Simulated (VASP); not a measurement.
# Sn3Bi (I4/mmm) in VASP: notebook

Sn3Bi is run at these levels: PBEsol; tasks: single point.

Program: VASP 6.6.1. These are calculated values, not measurements. Logs are shortened: lines on timing, memory, paths and dates and some standing lists are left out, and cuts for length are marked.

## (1) The cell of the first run

Symmetry: I4/mmm, No. 139, tetragonal system. Conventional cell: a = 4.577 Å, b = 4.577 Å, c = 9.287 Å, α = 90.00°, β = 90.00°, γ = 90.00°. Within 4.3 Å of Sn (site symmetry 4/mmm) lie 4 Bi at 3.24 Å and 8 Sn at 3.26 Å. Sn (site symmetry -4m2) has 8 Sn at 3.24 to 3.26 Å and 4 Bi at 3.26 Å within 4.3 Å. Within 4.3 Å of Bi (site symmetry 4/mmm) lie 12 Sn at 3.24 to 3.26 Å.

## (2) Single point, PBEsol (24.32 Å³/atom)

INCAR reads:

```
SYSTEM = Sn3Bi
PREC = Accurate
ENCUT = 520
EDIFF = 1E-7
ISMEAR = 0
SIGMA = 0.1
LREAL = .FALSE.
LASPH = .TRUE.
NELM = 80
ALGO = Fast
ISIF = 2
LWAVE = .FALSE.
LCHARG = .FALSE.
GGA = PS
NBANDS = 36
```

KPOINTS reads:

```
regular mesh
0
G
  12 12 12
  0 0 0
```

POSCAR reads:

```
Sn3Bi
1.0
   -2.2883620344      2.2883620344      4.6437100280
    2.2883620344     -2.2883620344      4.6437100280
    2.2883620344      2.2883620344     -4.6437100280
Sn Bi
3 1
Direct
    0.5000000000      0.5000000000      0.0000000000
    0.2500000000      0.7500000000      0.5000000000
    0.7500000000      0.2500000000      0.5000000000
    0.0000000000      0.0000000000      0.0000000000
```

Potentials or basis: VASP PAW PBE potentials, release 64 (Sn_d, Bi_d).

Launch:

```sh
cat potpaw_PBE.64/Sn_d/POTCAR potpaw_PBE.64/Bi_d/POTCAR > POTCAR
mpirun -np 1 vasp_std > vasp.out
```

OUTCAR:

```text
SYSTEM = Sn3Bi
   PREC = Accurate
   ENCUT = 520
   EDIFF = 1E-7
   ISMEAR = 0
   LREAL = .FALSE.
   LASPH = .TRUE.
   NELM = 80
   ISIF = 2
   GGA = PS

 ion  position               nearest neighbor table
   1  0.500  0.500  0.000-   4 3.24   4 3.24   4 3.24   4 3.24   3 3.26   2 3.26   3 3.26   3 3.26
                             2 3.26   2 3.26   3 3.26   2 3.26
   2  0.250  0.750  0.500-   3 3.24   3 3.24   3 3.24   3 3.24   4 3.26   1 3.26   4 3.26   1 3.26
                             4 3.26   4 3.26   1 3.26   1 3.26
   3  0.750  0.250  0.500-   2 3.24   2 3.24   2 3.24   2 3.24   4 3.26   1 3.26   4 3.26   4 3.26
                             1 3.26   1 3.26   4 3.26   1 3.26
   4  0.000  0.000  0.000-   1 3.24   1 3.24   1 3.24   1 3.24   3 3.26   2 3.26   3 3.26   2 3.26
                             3 3.26   3 3.26   2 3.26   2 3.26

  LATTYP: Found a body centered tetragonal cell.
 ALAT       =     4.5767240688
 C/A-ratio  =     2.0292724482

  Lattice vectors:

 A1 = (  -2.2883620344,   2.2883620344,   4.6437100280)
 A2 = (   2.2883620344,  -2.2883620344,   4.6437100280)
 A3 = (   2.2883620344,   2.2883620344,  -4.6437100280)

Analysis of symmetry for initial positions (statically):
=====================================================================
 Subroutine PRICEL returns:
 Original cell was already a primitive cell.

 Routine SETGRP: Setting up the symmetry group for a
 body centered tetragonal supercell.

 Subroutine GETGRP returns: Found 16 space group operations
 (whereof 16 operations were pure point group operations)
 out of a pool of 16 trial point group operations.

The static configuration has the point symmetry D_4h.

Analysis of symmetry for dynamics (positions and initial velocities):
=====================================================================
 Subroutine PRICEL returns:
 Original cell was already a primitive cell.

 Routine SETGRP: Setting up the symmetry group for a
 body centered tetragonal supercell.

 Subroutine GETGRP returns: Found 16 space group operations
 (whereof 16 operations were pure point group operations)
 out of a pool of 16 trial point group operations.

The dynamic configuration has the point symmetry D_4h.

 Subroutine INISYM returns: Found 16 space group operations
 (whereof 16 operations are pure point group operations),
 and found     1 'primitive' translations

----------------------------------------------------------------------------------------

                                     Primitive cell

  volume of cell :      97.2690

  direct lattice vectors                    reciprocal lattice vectors
    -2.288362034  2.288362034  4.643710028     0.000000000  0.218496895  0.107672528
     2.288362034 -2.288362034  4.643710028     0.218496895  0.000000000  0.107672528
     2.288362034  2.288362034 -4.643710028     0.218496895  0.218496895  0.000000000

  length of vectors
     5.660145265  5.660145265  5.660145265     0.243586261  0.243586261  0.309001273

  position of ions in fractional coordinates (direct lattice)
     0.500000000  0.500000000  0.000000000
     0.250000000  0.750000000  0.500000000
     0.750000000  0.250000000  0.500000000
     0.000000000  0.000000000  0.000000000

  ion indices of the primitive-cell ions
   primitive index   ion index
                 1           1
                 2           2
                 3           3
                 4           4

----------------------------------------------------------------------------------------

 KPOINTS: regular mesh

Automatic generation of k-mesh.
 Grid dimensions read from file:
 generate k-points for:   12   12   12

 Generating k-lattice:

  Cartesian coordinates                     Fractional coordinates (reciprocal lattice)
     0.000000000  0.018208075  0.008972711     0.083333333  0.000000000 -0.000000000
     0.018208075  0.000000000  0.008972711     0.000000000  0.083333333 -0.000000000
     0.018208075  0.018208075  0.000000000     0.000000000  0.000000000  0.083333333

  Length of vectors
     0.020298855  0.020298855  0.025750106

  Shift w.r.t. Gamma in fractional coordinates (k-lattice)
     0.000000000  0.000000000  0.000000000

 Subroutine IBZKPT returns following result:
 ===========================================

 Found    163 irreducible k-points:

 Following reciprocal coordinates:
            Coordinates               Weight
  0.000000  0.000000  0.000000      1.000000
  0.083333 -0.000000  0.000000      8.000000
  0.166667 -0.000000  0.000000      8.000000
  0.250000  0.000000  0.000000      8.000000
  0.333333 -0.000000  0.000000      8.000000
  0.416667 -0.000000  0.000000      8.000000
[... 16 lines left out ...]
  0.500000  0.166667 -0.000000     16.000000
 -0.416667  0.166667  0.000000     16.000000
 [... further k-points ...]
   k-points           NKPTS =    163   k-points in BZ     NKDIM =    163   number of bands    NBANDS=     36
   number of dos      NEDOS =    301   number of ions     NIONS =      4
   total plane-waves  NPLWV =  74088
   dimension x,y,z NGX =    42 NGY =   42 NGZ =   42
   dimension x,y,z NGXF=    84 NGYF=   84 NGZF=   84
   ions per type =               3   1
   NGX,Y,Z   is equivalent  to a cutoff of  12.34, 12.34, 12.34 a.u.
   NGXF,Y,Z  is equivalent  to a cutoff of  24.67, 24.67, 24.67 a.u.
 SYSTEM =  Sn3Bi
   PREC   = accura    normal or accurate (medium, high low for compatibility)
   ISTART =      0    job   : 0-new  1-cont  2-samecut
   ICHARG =      2    charge: 1-file 2-atom 10-const
   ISPIN  =      1    spin polarized calculation?
   LNONCOLLINEAR =      F non collinear calculations
   LSORBIT =      F    spin-orbit coupling
   LASPH  =      T    aspherical Exc in radial PAW
   ENCUT  =  520.0 eV  38.22 Ry    6.18 a.u.  10.52 10.52 10.52*2*pi/ulx,y,z
   NELM   =     80;   NELMIN=  2; NELMDL= -5     # of ELM steps
   EDIFF  = 0.1E-06   stopping-criterion for ELM
   LREAL  =      F    real-space projection
   EDIFFG = 0.1E-05   stopping-criterion for IOM
   NSW    =      0    number of steps for IOM
   IBRION =     -1    ionic relax: 0-MD 1-quasi-New 2-CG
   NFREE  =      0    steps in history (QN), initial steepest desc. (CG)
   ISIF   =      2    stress and relaxation
   ISYM   =      2    0-nonsym 1-usesym 2-fastsym
   POTIM  = 0.5000    time-step for ionic-motion
   TEBEG  =    0.0;   TEEND  =   0.0 temperature during run
   PSTRESS=    0.0 pullay stress
   NELECT =      57.0000    total number of electrons
   NUPDOWN=      -1.0000    fix difference up-down
   EMIN   =  10.00;   EMAX   =-10.00  energy-range for DOS
   EFERMI =   0.00;   METHOD = LEGACY
   ISMEAR =     0;   SIGMA  =   0.10  broadening in eV -4-tet -1-fermi 0-gaus
   EFERMI_NEDOS =   21; number of points for ismear=-14 and -15
   IALGO  =     68    algorithm
   IMIX   =      4    mixing-type and parameters
     AMIX     =   0.40;   BMIX     =  1.00
     AMIX_MAG =   1.60;   BMIX_MAG =  1.00
  volume/ion in A,a.u.               =      24.32       164.10
  Fermi-wavevector in a.u.,A,eV,Ry     =   1.369961  2.588851 25.535328  1.876794
  Thomas-Fermi vector in A             =   2.495790
   LORBIT       =      0    0 simple, 1 ext, 2 COOP (PROOUT), +10 PAW based schemes
   GGA     = PS    functional components
   LHFCALC =     F    Hartree Fock is set to
   AEXX    =    0.0000 exact exchange contribution
   IVDW    =     0    specifies the selected vdW correction
   LEPSILON=     F    determine dielectric tensor
   LRPA    =     F    only Hartree local field effects (RPA)
 non-spin polarized calculation
 RMM-DIIS sequential band-by-band and
 Gauss-broadening in eV      SIGMA  =   0.10
  energy-cutoff  :      520.00
  volume of cell :       97.27
 maximum number of plane-waves:      2645
   NGX = 21   NGY = 21   NGZ = 21

 number of electron      57.0000011 magnetization

 Free energy of the ion-electron system (eV)
  ---------------------------------------------------
  ext. energy  EPLUGINS =         0.00000000
  ---------------------------------------------------
  free energy    TOTEN  =       -16.54759664 eV

  energy without entropy =      -16.53757013  energy(sigma->0) =      -16.54258338

 E-fermi :   9.9248     XC(G=0): -11.1961

 val. band max:        9.9245783706   @ k =  -0.0833   0.1667   0.0833
 cond. band min:       9.9282882848   @ k =  -0.1667   0.5000   0.0833
 fundamental gap:      0.0037099142
 Fermi energy:         9.9247672230

 k-point     1 :       0.0000    0.0000    0.0000
  band No.  band energies     occupation
      1     -13.1606      2.00000
      2     -13.1457      2.00000
      3     -13.1457      2.00000
      4     -13.1436      2.00000
      5     -13.1420      2.00000
      6     -11.7699      2.00000
[... 28 lines left out ...]
     35      15.8626      0.00000
     36      18.0424      0.00000

 k-point     2 :       0.0833   -0.0000    0.0000
  band No.  band energies     occupation
      1     -13.1593      2.00000
      2     -13.1459      2.00000
      3     -13.1458      2.00000
      4     -13.1431      2.00000
      5     -13.1414      2.00000
      6     -11.7649      2.00000
[... 28 lines left out ...]
     35      16.2494      0.00000
     36      17.5736      0.00000

 k-point     3 :       0.1667   -0.0000    0.0000
  band No.  band energies     occupation
      1     -13.1559      2.00000
      2     -13.1463      2.00000
      3     -13.1461      2.00000
      4     -13.1422      2.00000
      5     -13.1390      2.00000
      6     -11.7501      2.00000
[... 28 lines left out ...]
     35      16.6018      0.00000
     36      16.8565      0.00000
[... 742 lines left out ...]
 k-point    23 :       0.5000    0.1667   -0.0000
  band No.  band energies     occupation
      1     -13.1487      2.00000
      2     -13.1470      2.00000
      3     -13.1443      2.00000
      4     -13.1380      2.00000
      5     -13.1287      2.00000
      6     -11.7077      2.00000
[... 28 lines left out ...]
     35      14.4334      0.00000
     36      15.5094      0.00000

 k-point    24 :      -0.4167    0.1667    0.0000
  band No.  band energies     occupation
      1     -13.1483      2.00000
      2     -13.1469      2.00000
      3     -13.1452      2.00000
      4     -13.1377      2.00000
      5     -13.1293      2.00000
      6     -11.7054      2.00000
[... 28 lines left out ...]
     35      14.5914      0.00000
     36      15.7694      0.00000

 [... further k-points ...]
[... 5 lines left out ...]
  --------------------------------------------------------------------------------------
  -------------------------------------------------------------------------------------
  Total        5.7195767      5.7195767      5.6423334      0.0000000     -0.0000000     -0.0000000
  in kB       94.2106326     94.2106326     92.9383103      0.0000000     -0.0000000     -0.0000000
  external PRESSURE =      93.7865252 kB  Pullay stress =       0.0000000 kB

 VOLUME and BASIS-vectors are now :
 -----------------------------------------------------------------------------
  energy-cutoff  :      520.00
  volume of cell :       97.27
      direct lattice vectors                 reciprocal lattice vectors
    -2.288362034  2.288362034  4.643710028     0.000000000  0.218496895  0.107672528
     2.288362034 -2.288362034  4.643710028     0.218496895  0.000000000  0.107672528
     2.288362034  2.288362034 -4.643710028     0.218496895  0.218496895  0.000000000

 POSITION                                       TOTAL-FORCE (eV/Angst)
 -----------------------------------------------------------------------------------
      0.00000      0.00000      4.64371         0.000000      0.000000     -0.000000
      2.28836      0.00000      2.32186        -0.000000      0.000000      0.000000
      0.00000      2.28836      2.32186         0.000000     -0.000000     -0.000000
      0.00000      0.00000      0.00000         0.000000      0.000000     -0.000000
 -----------------------------------------------------------------------------------
    total drift:                               -0.000000     -0.000000      0.000000

  FREE ENERGIE OF THE ION-ELECTRON SYSTEM (eV)
  ---------------------------------------------------
  free  energy   TOTEN  =       -16.5475966353 eV

  energy  without entropy=      -16.5375701343  energy(sigma->0) =      -16.54258338
```

Wall time 27 min (1 thread of Oxide Virtual Turin-like, shared host); peak memory 0.57 GiB.

What came out:

| Property | Result |
| --- | --- |
| Free energy | -16.5476 eV |
| Pressure | 9.4 GPa |
| Band gap on the k mesh | zero (an odd number of electrons rules out a gap without spin polarisation) |

Caveat: the cell stands under pressure; the PAW data sets were made with another functional, which shifts forces and pressure a little; spin-orbit coupling is left out, which moves the levels of the heavy elements.

## (3) Single point, PBEsol (25.15 Å³/atom)

This run uses another cell than the first one, of 25.15 Å³/atom.

INCAR reads:

```
SYSTEM = Sn3Bi
PREC     = Accurate       ! precision mode
ENCUT    = 520            ! plane-wave cutoff, eV
EDIFF    = 1E-7           ! SCF threshold, eV
ISMEAR   = 0              ! smearing method
SIGMA    = 0.1            ! smearing width, eV
LREAL    = .False.        ! projectors in reciprocal space
LASPH    = .True.         ! aspherical terms in the spheres
NELM     = 80             ! most SCF steps
ALGO     = Fast           ! electronic algorithm
ISIF     = 2              ! what is computed and relaxed
LWAVE    = .False.        ! write WAVECAR
LCHARG   = .True.         ! write CHGCAR
GGA      = PS             ! functional
LELF     = .True.         ! ELF
LVHAR    = .True.       
NBANDS   = 36             ! bands
```

KPOINTS reads:

```
Automatic mesh
0
Gamma
  12 12 12
  0 0 0
```

POSCAR reads:

```
Sn3Bi
1.0
   -2.3140761196      2.3140761196      4.6958909127
    2.3140761196     -2.3140761196      4.6958909127
    2.3140761196      2.3140761196     -4.6958909127
Sn Bi
3 1
Direct
    0.5000000000      0.5000000000      0.0000000000
    0.2500000000      0.7500000000      0.5000000000
    0.7500000000      0.2500000000      0.5000000000
    0.0000000000      0.0000000000      0.0000000000
```

Potentials or basis: VASP PAW PBE potentials, release 64 (Sn_d, Bi_d).

Launch:

```sh
cat potpaw_PBE.64/Sn_d/POTCAR potpaw_PBE.64/Bi_d/POTCAR > POTCAR
mpirun -np 1 vasp_std > vasp.out
```

It took 30 min on 1 thread of Oxide Virtual Turin-like, shared host; peak memory 0.64 GiB.

It converged, with:

```yaml
Free_energy: -16.7115 eV
Pressure: 6.4 GPa
Band_gap_on_the_k_mesh: zero (an odd number of electrons rules out a gap without spin polarisation)
```

Levels at points of the mesh, in eV from the Fermi level:
```tsv
k point	band 24	band 25	band 26	band 27	band 28	band 29	band 30	band 31	band 32	band 33
(0.00, 0.00, 0.00)	-4.60	-4.50	-2.76	-2.76	-2.10	-2.10	-0.79	-0.48	1.79	1.79
(0.50, 0.00, 0.00)	-6.36	-2.42	-2.35	-2.19	-1.55	0.66	0.88	1.62	1.74	1.98
(0.50, 0.50, 0.00)	-7.08	-5.68	-5.44	-1.40	-1.35	-0.73	-0.24	5.08	5.55	5.56
(0.50, 0.50, 0.50)	-4.89	-4.45	-4.45	1.21	1.47	1.47	1.85	2.65	3.13	3.58
```

Caveat: the cell stands under pressure; the PAW data sets were made with another functional, which shifts forces and pressure a little; spin-orbit coupling is left out, which moves the levels of the heavy elements.
